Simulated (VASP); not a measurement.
# MgZn3 (Pm-3m) in VASP: further runs, part 2 of 2

VASP 6.6.1. Earlier steps stand in the parts before.

## (3) Single point, PBEsol

This run uses another cell than the first one, of 16.22 Å³/atom.

Contents of INCAR:

```
SYSTEM = MgZn3
ALGO = Normal ; EDIFF = 1E-6
ENCUT = 520 ; GGA = PS
ISIF = 2 ; ISMEAR = 0
LASPH = .TRUE. ; LCHARG = .FALSE.
LREAL = .FALSE. ; LWAVE = .FALSE.
NBANDS = 27 ; NELM = 80
PREC = Accurate ; SIGMA = 0.1
```

Contents of KPOINTS:

```
k-points
0
G
  6 6 6
  0 0 0
```

Contents of POSCAR:

```
MgZn3
1.0
    4.0184799591      0.0000000000      0.0000000000
    0.0000000000      4.0184799591      0.0000000000
    0.0000000000      0.0000000000      4.0184799591
Mg Zn
1 3
Direct
    0.0000000000      0.0000000000      0.0000000000
    0.5000000000      0.5000000000      0.0000000000
    0.5000000000      0.0000000000      0.5000000000
    0.0000000000      0.5000000000      0.5000000000
```

Potentials or basis: VASP PAW PBE potentials, release 64 (Mg, Zn).

Command:

```console
> cat potpaw_PBE.64/Mg/POTCAR potpaw_PBE.64/Zn/POTCAR > POTCAR
> mpirun -np 1 vasp_std > vasp.out
```

OUTCAR:

```text
SYSTEM = MgZn3
   EDIFF = 1E-6
   ENCUT = 520
   GGA = PS
   ISIF = 2
   ISMEAR = 0
   LASPH = .TRUE.
   LREAL = .FALSE.
   NELM = 80
   PREC = Accurate

 ion  position               nearest neighbor table
   1  0.000  0.000  0.000-   2 2.84   3 2.84   4 2.84   3 2.84   4 2.84   2 2.84   4 2.84   4 2.84
                             2 2.84   3 2.84   3 2.84   2 2.84
   2  0.500  0.500  0.000-   1 2.84   3 2.84   4 2.84   3 2.84   4 2.84   1 2.84   3 2.84   3 2.84
                             1 2.84   4 2.84   4 2.84   1 2.84
   3  0.500  0.000  0.500-   1 2.84   2 2.84   4 2.84   1 2.84   2 2.84   2 2.84   4 2.84   2 2.84
                             1 2.84   4 2.84   1 2.84   4 2.84
   4  0.000  0.500  0.500-   1 2.84   2 2.84   3 2.84   1 2.84   2 2.84   1 2.84   3 2.84   1 2.84
                             2 2.84   3 2.84   2 2.84   3 2.84

  LATTYP: Found a simple cubic cell.
 ALAT       =     4.0184799591

  Lattice vectors:

 A1 = (   4.0184799591,   0.0000000000,   0.0000000000)
 A2 = (   0.0000000000,   4.0184799591,   0.0000000000)
 A3 = (   0.0000000000,   0.0000000000,   4.0184799591)

Analysis of symmetry for initial positions (statically):
=====================================================================
 Subroutine PRICEL returns:
 Original cell was already a primitive cell.

 Routine SETGRP: Setting up the symmetry group for a
 simple cubic supercell.

 Subroutine GETGRP returns: Found 48 space group operations
 (whereof 48 operations were pure point group operations)
 out of a pool of 48 trial point group operations.

The static configuration has the point symmetry O_h .

Analysis of symmetry for dynamics (positions and initial velocities):
=====================================================================
 Subroutine PRICEL returns:
 Original cell was already a primitive cell.

 Routine SETGRP: Setting up the symmetry group for a
 simple cubic supercell.

[... 121 lines left out ...]
   IMIX   =      4    mixing-type and parameters
     AMIX     =   0.40;   BMIX     =  1.00
     AMIX_MAG =   1.60;   BMIX_MAG =  1.00
  volume/ion in A,a.u.               =      16.22       109.48
  Fermi-wavevector in a.u.,A,eV,Ry     =   1.369644  2.588251 25.523488  1.875923
  Thomas-Fermi vector in A             =   2.495501
   LORBIT       =      0    0 simple, 1 ext, 2 COOP (PROOUT), +10 PAW based schemes
   GGA     = PS    functional components
   LHFCALC =     F    Hartree Fock is set to
   AEXX    =    0.0000 exact exchange contribution
   IVDW    =     0    specifies the selected vdW correction
   LEPSILON=     F    determine dielectric tensor
   LRPA    =     F    only Hartree local field effects (RPA)
 non-spin polarized calculation
 Gauss-broadening in eV      SIGMA  =   0.10
  energy-cutoff  :      520.00
  volume of cell :       64.89
 maximum number of plane-waves:      1775
 NGX is ok and might be reduce to    30
   NGX = 15   NGY = 15   NGZ = 15

 number of electron      38.0000105 magnetization

 Free energy of the ion-electron system (eV)
  ---------------------------------------------------
  ext. energy  EPLUGINS =         0.00000000
  ---------------------------------------------------
  free energy    TOTEN  =        -6.57494938 eV

  energy without entropy =       -6.56508443  energy(sigma->0) =       -6.57001690

 E-fermi :   2.8848     XC(G=0): -10.9416

 val. band max:        2.8791038105   @ k =   0.5000   0.1667   0.1667
 cond. band min:       2.9517080066   @ k =   0.5000   0.1667   0.1667
 fundamental gap:      0.0726041961
 Fermi energy:         2.8847623211

 k-point     1 :       0.0000    0.0000    0.0000
  band No.  band energies     occupation
      1      -6.5693      2.00000
      2      -4.9828      2.00000
      3      -4.8091      2.00000
      4      -4.8091      2.00000
      5      -4.8091      2.00000
      6      -4.7486      2.00000
[... 589 lines left out ...]
     26      17.2536      0.00000
     27      17.4352      0.00000

------------------------ aborting loop because EDIFF is reached ----------------------------------------

  FORCE on cell =-STRESS in cart. coord.  units (eV):
  Direction    XX          YY          ZZ          XY          YZ          ZX
  --------------------------------------------------------------------------------------
  -------------------------------------------------------------------------------------
  Total       -0.8163572     -0.8163572     -0.8163572      0.0000000     -0.0000000      0.0000000
  in kB      -20.1560480    -20.1560480    -20.1560480      0.0000000     -0.0000000      0.0000000
  external PRESSURE =     -20.1560480 kB  Pullay stress =       0.0000000 kB

 VOLUME and BASIS-vectors are now :
 -----------------------------------------------------------------------------
  energy-cutoff  :      520.00
  volume of cell :       64.89
      direct lattice vectors                 reciprocal lattice vectors
     4.018479959  0.000000000  0.000000000     0.248850314  0.000000000  0.000000000
     0.000000000  4.018479959  0.000000000     0.000000000  0.248850314  0.000000000
     0.000000000  0.000000000  4.018479959     0.000000000  0.000000000  0.248850314

 POSITION                                       TOTAL-FORCE (eV/Angst)
 -----------------------------------------------------------------------------------
      0.00000      0.00000      0.00000         0.000000      0.000000      0.000000
      2.00924      2.00924      0.00000         0.000000      0.000000      0.000000
      2.00924      0.00000      2.00924         0.000000      0.000000      0.000000
      0.00000      2.00924      2.00924         0.000000      0.000000      0.000000
 -----------------------------------------------------------------------------------
    total drift:                                0.000000      0.000000     -0.000000

  FREE ENERGIE OF THE ION-ELECTRON SYSTEM (eV)
  ---------------------------------------------------
  free  energy   TOTEN  =        -6.5749493754 eV

  energy  without entropy=       -6.5650844336  energy(sigma->0) =       -6.57001690
```

OSZICAR:

```text
N       E                     dE             d eps       ncg     rms          rms(c)
DAV:   1     0.210255580868E+03    0.21026E+03   -0.18232E+04  1096   0.197E+03
DAV:   2     0.491307461468E+01   -0.20534E+03   -0.19989E+03  1080   0.349E+02
DAV:   3    -0.691536159663E+01   -0.11828E+02   -0.11702E+02  1189   0.936E+01
DAV:   4    -0.706025706364E+01   -0.14490E+00   -0.14478E+00  1226   0.105E+01
DAV:   5    -0.706112491369E+01   -0.86785E-03   -0.86781E-03  1196   0.663E-01    0.459E+00
DAV:   6    -0.661363846549E+01    0.44749E+00   -0.24159E+00  1321   0.271E+01    0.336E+00
DAV:   7    -0.658737878105E+01    0.26260E-01   -0.11735E-01  1326   0.517E+00    0.167E+00
DAV:   8    -0.657520631173E+01    0.12172E-01   -0.55705E-03  1212   0.678E-01    0.955E-02
DAV:   9    -0.657494262754E+01    0.26368E-03   -0.60261E-04  1464   0.348E-01    0.527E-02
DAV:  10    -0.657495114673E+01   -0.85192E-05   -0.12181E-04  1149   0.798E-02    0.789E-03
DAV:  11    -0.657494972787E+01    0.14189E-05   -0.73886E-06  1265   0.422E-02    0.297E-03
DAV:  12    -0.657494937541E+01    0.35246E-06   -0.23894E-07   639   0.487E-03
   1 F= -.65749494E+01 E0= -.65700169E+01  d E =-.986494E-02
```

stdout:

```text
POSCAR found type information on POSCAR MgZn
 POSCAR found :  2 types and       4 ions
 scaLAPACK will be used
 -----------------------------------------------------------------------------
|                                                                             |
|                                                                             |
|     You enforced a specific xc type in the INCAR file but a different       |
|     I HOPE YOU KNOW WHAT YOU ARE DOING!                                     |
|                                                                             |
 -----------------------------------------------------------------------------

 LDA part: xc-table for (Slater+PW92), standard interpolation
 POSCAR, INCAR and KPOINTS ok, starting setup
 FFT: planning ... GRIDC
 FFT: planning ... GRID_SOFT
 FFT: planning ... GRID
 WAVECAR not read
 entering main loop
```

It took 52 s on 1 thread of Intel Xeon 8259CL, shared host; peak memory 0.18 GiB.

What came out:

```yaml
Free_energy: -6.5749 eV
Pressure: -2.0 GPa
Band_gap_on_the_k_mesh: zero (bands 19 and 20 overlap by 3.66 eV)
```

Levels at points of the mesh, in eV from the Fermi level:
```csv
k point,band 16,band 17,band 18,band 19,band 20,band 21,band 22,band 23
"(0.00, 0.00, 0.00)",-6.68,-0.59,-0.59,-0.59,0.89,0.89,3.43,7.97
"(0.50, 0.00, 0.00)",-6.68,-6.50,1.74,1.74,2.67,2.67,2.70,2.90
"(0.50, 0.50, 0.00)",-4.93,-4.28,-4.28,-3.56,4.07,4.07,4.97,5.29
"(0.50, 0.50, 0.50)",-2.49,-2.41,-2.41,-2.41,-1.92,-1.92,-1.92,0.95
```

Caveat: the PAW data sets were made with another functional, which shifts forces and pressure a little.

## (4) Single point, PBEsol

This run uses another cell than the first one, of 16.69 Å³/atom.

Contents of INCAR:

```
ALGO = Normal ; EDIFF = 1E-6
ENCUT = 520 ; GGA = PS
ISIF = 2 ; ISMEAR = 0
LASPH = True ; LCHARG = False
LREAL = False ; LWAVE = False
NBANDS = 27 ; NELM = 100
PREC = Accurate ; SIGMA = 0.1
```

Contents of KPOINTS:

```
k-points
0
Gamma
  6 6 6
```

Contents of POSCAR:

```
MgZn3
1.0
    4.0567535003      0.0000000000      0.0000000000
    0.0000000000      4.0567535003      0.0000000000
    0.0000000000      0.0000000000      4.0567535003
Mg Zn
1 3
Direct
    0.0000000000      0.0000000000      0.0000000000
    0.5000000000      0.5000000000      0.0000000000
    0.5000000000      0.0000000000      0.5000000000
    0.0000000000      0.5000000000      0.5000000000
```

Command:

```console
> cat potpaw_PBE.64/Mg/POTCAR potpaw_PBE.64/Zn/POTCAR > POTCAR
> mpirun -np 1 vasp_std > vasp.out
```

Run time: 40 s. Hardware: 1 thread of Intel Xeon 8259CL, shared host; peak memory 0.18 GiB.

It converged, with:

```
Free energy            : -6.5420 eV
Pressure               : -3.5 GPa
Band gap on the k mesh : zero (bands 19 and 20 overlap by 3.68 eV)
```

Levels at points of the mesh, in eV from the Fermi level:
| k point | band 15 | band 16 | band 17 | band 18 | band 19 | band 20 | band 21 | band 22 | band 23 | band 24 |
| --- | --- | --- | --- | --- | --- | --- | --- | --- | --- | --- |
| (0.00, 0.00, 0.00) | -6.67 | -6.67 | -0.56 | -0.56 | -0.56 | 0.80 | 0.80 | 3.30 | 7.81 | 7.81 |
| (0.50, 0.00, 0.00) | -6.67 | -6.66 | -6.42 | 1.72 | 1.72 | 2.52 | 2.61 | 2.61 | 2.87 | 4.23 |
| (0.50, 0.50, 0.00) | -6.95 | -4.85 | -4.25 | -4.25 | -3.50 | 4.01 | 4.01 | 4.88 | 5.15 | 5.49 |
| (0.50, 0.50, 0.50) | -6.74 | -2.40 | -2.34 | -2.34 | -2.34 | -1.96 | -1.96 | -1.96 | 0.85 | 14.03 |

Caveat: the cell stands under tension; the PAW data sets were made with another functional, which shifts forces and pressure a little.

## (5) Summary

| cell | gap on the mesh (eV) | pressure (GPa) |
| --- | --- | --- |
| a = 3.979 Å, 4 atoms | none | -0.3 |
| a = 4.018 Å, 4 atoms | none | -2.0 |
| a = 4.057 Å, 4 atoms | none | -3.5 |

Alike in all rows: task single point; level PBEsol; potentials or basis VASP PAW PBE potentials, release 64 (Mg, Zn); no spin polarisation; k mesh 6 × 6 × 6; cutoff (eV) 520; smearing gaussian 0.1 eV.

Caveats: the PAW data sets were made with another functional, which shifts forces and pressure a little; the cell stands under tension (at least some runs).

Total energies depend on the potentials used, so only differences within one code and one set of settings carry meaning.
